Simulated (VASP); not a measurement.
# YAl2 (Fd-3m) in VASP: electric field gradients with PBE

Aim: the electric field gradients of YAl2 with PBE.

Program: VASP 6.6.1. These are calculated values, not measurements. Logs are shortened: lines on timing, memory, paths and dates and some standing lists are left out, and cuts for length are marked.

### Step 1. The crystal as given

The structure is cubic, space group Fd-3m (No. 227). Conventional cell: a = 7.849 Å, b = 7.849 Å, c = 7.849 Å, α = 90.00°, β = 90.00°, γ = 90.00°. Around Y (site symmetry -43m) lie 12 Al at 3.25 Å and 4 Y at 3.40 Å. Around Al (site symmetry -3m) lie 6 Al at 2.77 Å.

The cell comes from a database or a generator and needn't be the stable form of this composition.

### Step 2. Electric field gradients, PBE

INCAR

```
SYSTEM = YAl2
PREC = Accurate
ENCUT = 520
EDIFF = 1E-8
ISMEAR = -1
SIGMA = 0.03
LREAL = .FALSE.
LASPH = .TRUE.
NELM = 100
ALGO = Normal
ISIF = 2
LWAVE = .FALSE.
LCHARG = .FALSE.
GGA = PE
LEFG = .TRUE.
NBANDS = 26
```

KPOINTS

```
regular mesh
0
G
  8 8 8
  0 0 0
```

POSCAR

```
YAl2
1.0
    0.0000000000      3.9244367451      3.9244367451
    3.9244367451      0.0000000000      3.9244367451
    3.9244367451      3.9244367451      0.0000000000
Y Al
2 4
Direct
    0.2500000000      0.2500000000      0.2500000000
    0.0000000000      0.0000000000      0.0000000000
    0.6250000000      0.1250000000      0.6250000000
    0.6250000000      0.6250000000      0.1250000000
    0.1250000000      0.6250000000      0.6250000000
    0.6250000000      0.6250000000      0.6250000000
```

Potentials or basis: VASP PAW PBE potentials, release 64 (Y_sv, Al).

Run with:

```bash
cat potpaw_PBE.64/Y_sv/POTCAR potpaw_PBE.64/Al/POTCAR > POTCAR
mpirun -np 1 vasp_std > vasp.out
```

OUTCAR:

```text
SYSTEM = YAl2
   PREC = Accurate
   ENCUT = 520
   EDIFF = 1E-8
   ISMEAR = -1
   LREAL = .FALSE.
   LASPH = .TRUE.
   NELM = 100
   ISIF = 2
   GGA = PE

 ion  position               nearest neighbor table
   1  0.250  0.250  0.250-   3 3.25   5 3.25   3 3.25   5 3.25   4 3.25   6 3.25   4 3.25   6 3.25
                             6 3.25   3 3.25   4 3.25   5 3.25   2 3.40   2 3.40   2 3.40   2 3.40
   2  0.000  0.000  0.000-   4 3.25   6 3.25   4 3.25   6 3.25   3 3.25   5 3.25   3 3.25   5 3.25
                             6 3.25   5 3.25   4 3.25   3 3.25   1 3.40   1 3.40   1 3.40   1 3.40
   3  0.625  0.125  0.625-   6 2.77   4 2.77   4 2.77   5 2.77   6 2.77   5 2.77   2 3.25   1 3.25
                             2 3.25   1 3.25   2 3.25   1 3.25
   4  0.625  0.625  0.125-   6 2.77   3 2.77   5 2.77   6 2.77   3 2.77   5 2.77   2 3.25   1 3.25
                             2 3.25   1 3.25   1 3.25   2 3.25
   5  0.125  0.625  0.625-   6 2.77   4 2.77   3 2.77   3 2.77   4 2.77   6 2.77   2 3.25   1 3.25
                             2 3.25   1 3.25   1 3.25   2 3.25
   6  0.625  0.625  0.625-   3 2.77   4 2.77   5 2.77   4 2.77   3 2.77   5 2.77   2 3.25   1 3.25
                             2 3.25   1 3.25   2 3.25   1 3.25

  LATTYP: Found a face centered cubic cell.
 ALAT       =     7.8488734902

  Lattice vectors:

 A1 = (   0.0000000000,   3.9244367451,   3.9244367451)
 A2 = (   3.9244367451,   0.0000000000,   3.9244367451)
 A3 = (   3.9244367451,   3.9244367451,   0.0000000000)

Analysis of symmetry for initial positions (statically):
=====================================================================
 Subroutine PRICEL returns:
 Original cell was already a primitive cell.

 Routine SETGRP: Setting up the symmetry group for a
 face centered cubic supercell.

 Subroutine GETGRP returns: Found 48 space group operations
 (whereof 24 operations were pure point group operations)
 out of a pool of 48 trial point group operations.

The static configuration has the point symmetry T_d .
 The point group associated with its full space group is O_h .

Analysis of symmetry for dynamics (positions and initial velocities):
=====================================================================
 Subroutine PRICEL returns:
 Original cell was already a primitive cell.

[... 174 lines left out ...]
      1     -36.3572      2.00000
      2     -36.2717      2.00000
      3     -16.4949      2.00000
      4     -16.4949      2.00000
      5     -16.4949      2.00000
      6     -16.2449      2.00000
[... 685 lines left out ...]
     25       9.9226      0.00000
     26      10.1800      0.00000

 [... further k-points ...]

------------------------ aborting loop because EDIFF is reached ----------------------------------------

  FORCE on cell =-STRESS in cart. coord.  units (eV):
  Direction    XX          YY          ZZ          XY          YZ          ZX
  --------------------------------------------------------------------------------------
  -------------------------------------------------------------------------------------
  Total        0.5941382      0.5941382      0.5941382      0.0000000      0.0000000     -0.0000000
  in kB        7.8747370      7.8747370      7.8747370      0.0000000      0.0000000     -0.0000000
  external PRESSURE =       7.8747370 kB  Pullay stress =       0.0000000 kB

 VOLUME and BASIS-vectors are now :
 -----------------------------------------------------------------------------
  energy-cutoff  :      520.00
  volume of cell :      120.88
      direct lattice vectors                 reciprocal lattice vectors
     0.000000000  3.924436745  3.924436745    -0.127406818  0.127406818  0.127406818
     3.924436745  0.000000000  3.924436745     0.127406818 -0.127406818  0.127406818
     3.924436745  3.924436745  0.000000000     0.127406818  0.127406818 -0.127406818

 POSITION                                       TOTAL-FORCE (eV/Angst)
 -----------------------------------------------------------------------------------
      1.96222      1.96222      1.96222        -0.000000     -0.000000     -0.000000
      0.00000      0.00000      0.00000         0.000000      0.000000      0.000000
      2.94333      4.90555      2.94333        -0.000000      0.000000      0.000000
      2.94333      2.94333      4.90555        -0.000000      0.000000      0.000000
      4.90555      2.94333      2.94333        -0.000000      0.000000      0.000000
      4.90555      4.90555      4.90555        -0.000000      0.000000      0.000000
 -----------------------------------------------------------------------------------
    total drift:                               -0.000000     -0.000000      0.000000

  FREE ENERGIE OF THE ION-ELECTRON SYSTEM (eV)
  ---------------------------------------------------
  free  energy   TOTEN  =       -31.0671613597 eV

  energy  without entropy=      -31.0524586735  energy(sigma->0) =      -31.05981002

 Electric field gradients (V/A^2)
---------------------------------------------------------------------
 ion       V_xx      V_yy      V_zz      V_xy      V_xz      V_yz
---------------------------------------------------------------------
   1       0.000     0.000    -0.000    -0.000    -0.000    -0.000
   2       0.000     0.000    -0.000    -0.000    -0.000    -0.000
   3       0.000    -0.000     0.000    -4.623     4.623    -4.623
   4       0.000     0.000    -0.000     4.623    -4.623    -4.623
   5      -0.000     0.000     0.000    -4.623    -4.623     4.623
   6       0.000    -0.000     0.000     4.623     4.623     4.623
---------------------------------------------------------------------

 Electric field gradients after diagonalization (V/A^2)
 (convention: |V_zz| > |V_xx| > |V_yy|)
----------------------------------------------------------------------
 ion       V_xx      V_yy      V_zz     asymmetry (V_yy - V_xx)/ V_zz
----------------------------------------------------------------------
   1       0.000     0.000    -0.000       0.000
   2       0.000     0.000    -0.000       0.000
   3      -4.623    -4.623     9.246       0.000
   4      -4.623    -4.623     9.246       0.000
   5      -4.623    -4.623     9.246       0.000
   6      -4.623    -4.623     9.246       0.000
----------------------------------------------------------------------

           NMR quadrupolar parameters

 Cq : quadrupolar parameter    Cq=e*Q*V_zz/h
 eta: asymmetry parameters     (V_yy - V_xx)/ V_zz
 Q  : nuclear electric quadrupole moment in mb (millibarn)
----------------------------------------------------------------------
 ion       Cq(MHz)       eta       Q (mb)
----------------------------------------------------------------------
   1      -0.000       0.000       1.000
   2      -0.000       0.000       1.000
   3       0.022       0.000       1.000
   4       0.022       0.000       1.000
   5       0.022       0.000       1.000
   6       0.022       0.000       1.000
----------------------------------------------------------------------
```

OSZICAR:

```text
N       E                     dE             d eps       ncg     rms          rms(c)
DAV:   1     0.110203230542E+03    0.11020E+03   -0.15196E+04  1508   0.118E+03
DAV:   2    -0.237427695059E+02   -0.13395E+03   -0.12873E+03  1792   0.242E+02
DAV:   3    -0.319768032036E+02   -0.82340E+01   -0.80739E+01  2534   0.395E+01
DAV:   4    -0.323940662075E+02   -0.41726E+00   -0.41605E+00  2006   0.826E+00
DAV:   5    -0.324042169312E+02   -0.10151E-01   -0.10149E-01  2270   0.132E+00    0.358E+01
DAV:   6    -0.311355902313E+02    0.12686E+01   -0.33009E+00  1740   0.651E+00    0.266E+01
DAV:   7    -0.311003653535E+02    0.35225E-01   -0.13726E+00  2454   0.454E+00    0.730E+00
DAV:   8    -0.310710695854E+02    0.29296E-01   -0.35627E-01  1792   0.233E+00    0.120E+00
DAV:   9    -0.310674834412E+02    0.35861E-02   -0.36929E-02  1840   0.726E-01    0.529E-01
DAV:  10    -0.310671831916E+02    0.30025E-03   -0.37852E-03  1974   0.341E-01    0.901E-02
DAV:  11    -0.310671626775E+02    0.20514E-04   -0.32244E-04  1956   0.896E-02    0.806E-02
DAV:  12    -0.310671620422E+02    0.63534E-06   -0.91019E-05  1828   0.491E-02    0.912E-02
DAV:  13    -0.310671617018E+02    0.34037E-06   -0.35051E-05  1786   0.328E-02    0.455E-03
DAV:  14    -0.310671615616E+02    0.14027E-06   -0.12485E-06  2030   0.580E-03    0.623E-03
DAV:  15    -0.310671613183E+02    0.24326E-06   -0.55099E-08  1880   0.156E-03    0.133E-03
DAV:  16    -0.310671613541E+02   -0.35793E-07   -0.23862E-09  1100   0.250E-04    0.997E-05
DAV:  17    -0.310671613597E+02   -0.55888E-08   -0.90054E-10   926   0.128E-04
   1 F= -.31067161E+02 E0= -.31059810E+02  d E =-.147027E-01
```

stdout:

```text
POSCAR found type information on POSCAR Y Al
 POSCAR found :  2 types and       6 ions
 scaLAPACK will be used
 LDA part: xc-table for (Slater+PW92), standard interpolation
 POSCAR, INCAR and KPOINTS ok, starting setup
 FFT: planning ... GRIDC
 FFT: planning ... GRID_SOFT
 FFT: planning ... GRID
 WAVECAR not read
 entering main loop
ion   1

ion   2

ion   3

ion   4

ion   5

ion   6
```

Wall time 2.2 min (1 thread of Intel Xeon Platinum 8559C (Emerald Rapids), shared host); peak memory 0.3 GiB.

Results:

| Property | Result |
| --- | --- |
| Free energy | -31.0672 eV |
| Pressure | 0.8 GPa |
| Band gap on the k mesh | none (metal or under the smearing width) |

Levels at points of the mesh, in eV from the Fermi level:
| k point | band 14 | band 15 | band 16 | band 17 | band 18 | band 19 | band 20 | band 21 |
| --- | --- | --- | --- | --- | --- | --- | --- | --- |
| (0.00, 0.00, 0.00) | -2.32 | -2.32 | -2.32 | -1.97 | -1.97 | 0.67 | 2.59 | 2.59 |
| (0.50, 0.00, 0.00) | -1.64 | -1.64 | -0.23 | -0.09 | -0.09 | 1.93 | 1.93 | 2.12 |
| (0.50, 0.50, 0.00) | -3.25 | 0.10 | 0.10 | 0.79 | 0.79 | 0.87 | 0.87 | 1.10 |

Electric field gradients, principal values (V/Å²):
| atom | Vxx | Vyy | Vzz |
| --- | --- | --- | --- |
| 1 Y | 0.000 | 0.000 | 0.000 |
| 2 Y | 0.000 | 0.000 | 0.000 |
| 3 Al | -4.623 | -4.623 | 9.246 |
| 4 Al | -4.623 | -4.623 | 9.246 |
| 5 Al | -4.623 | -4.623 | 9.246 |
| 6 Al | -4.623 | -4.623 | 9.246 |
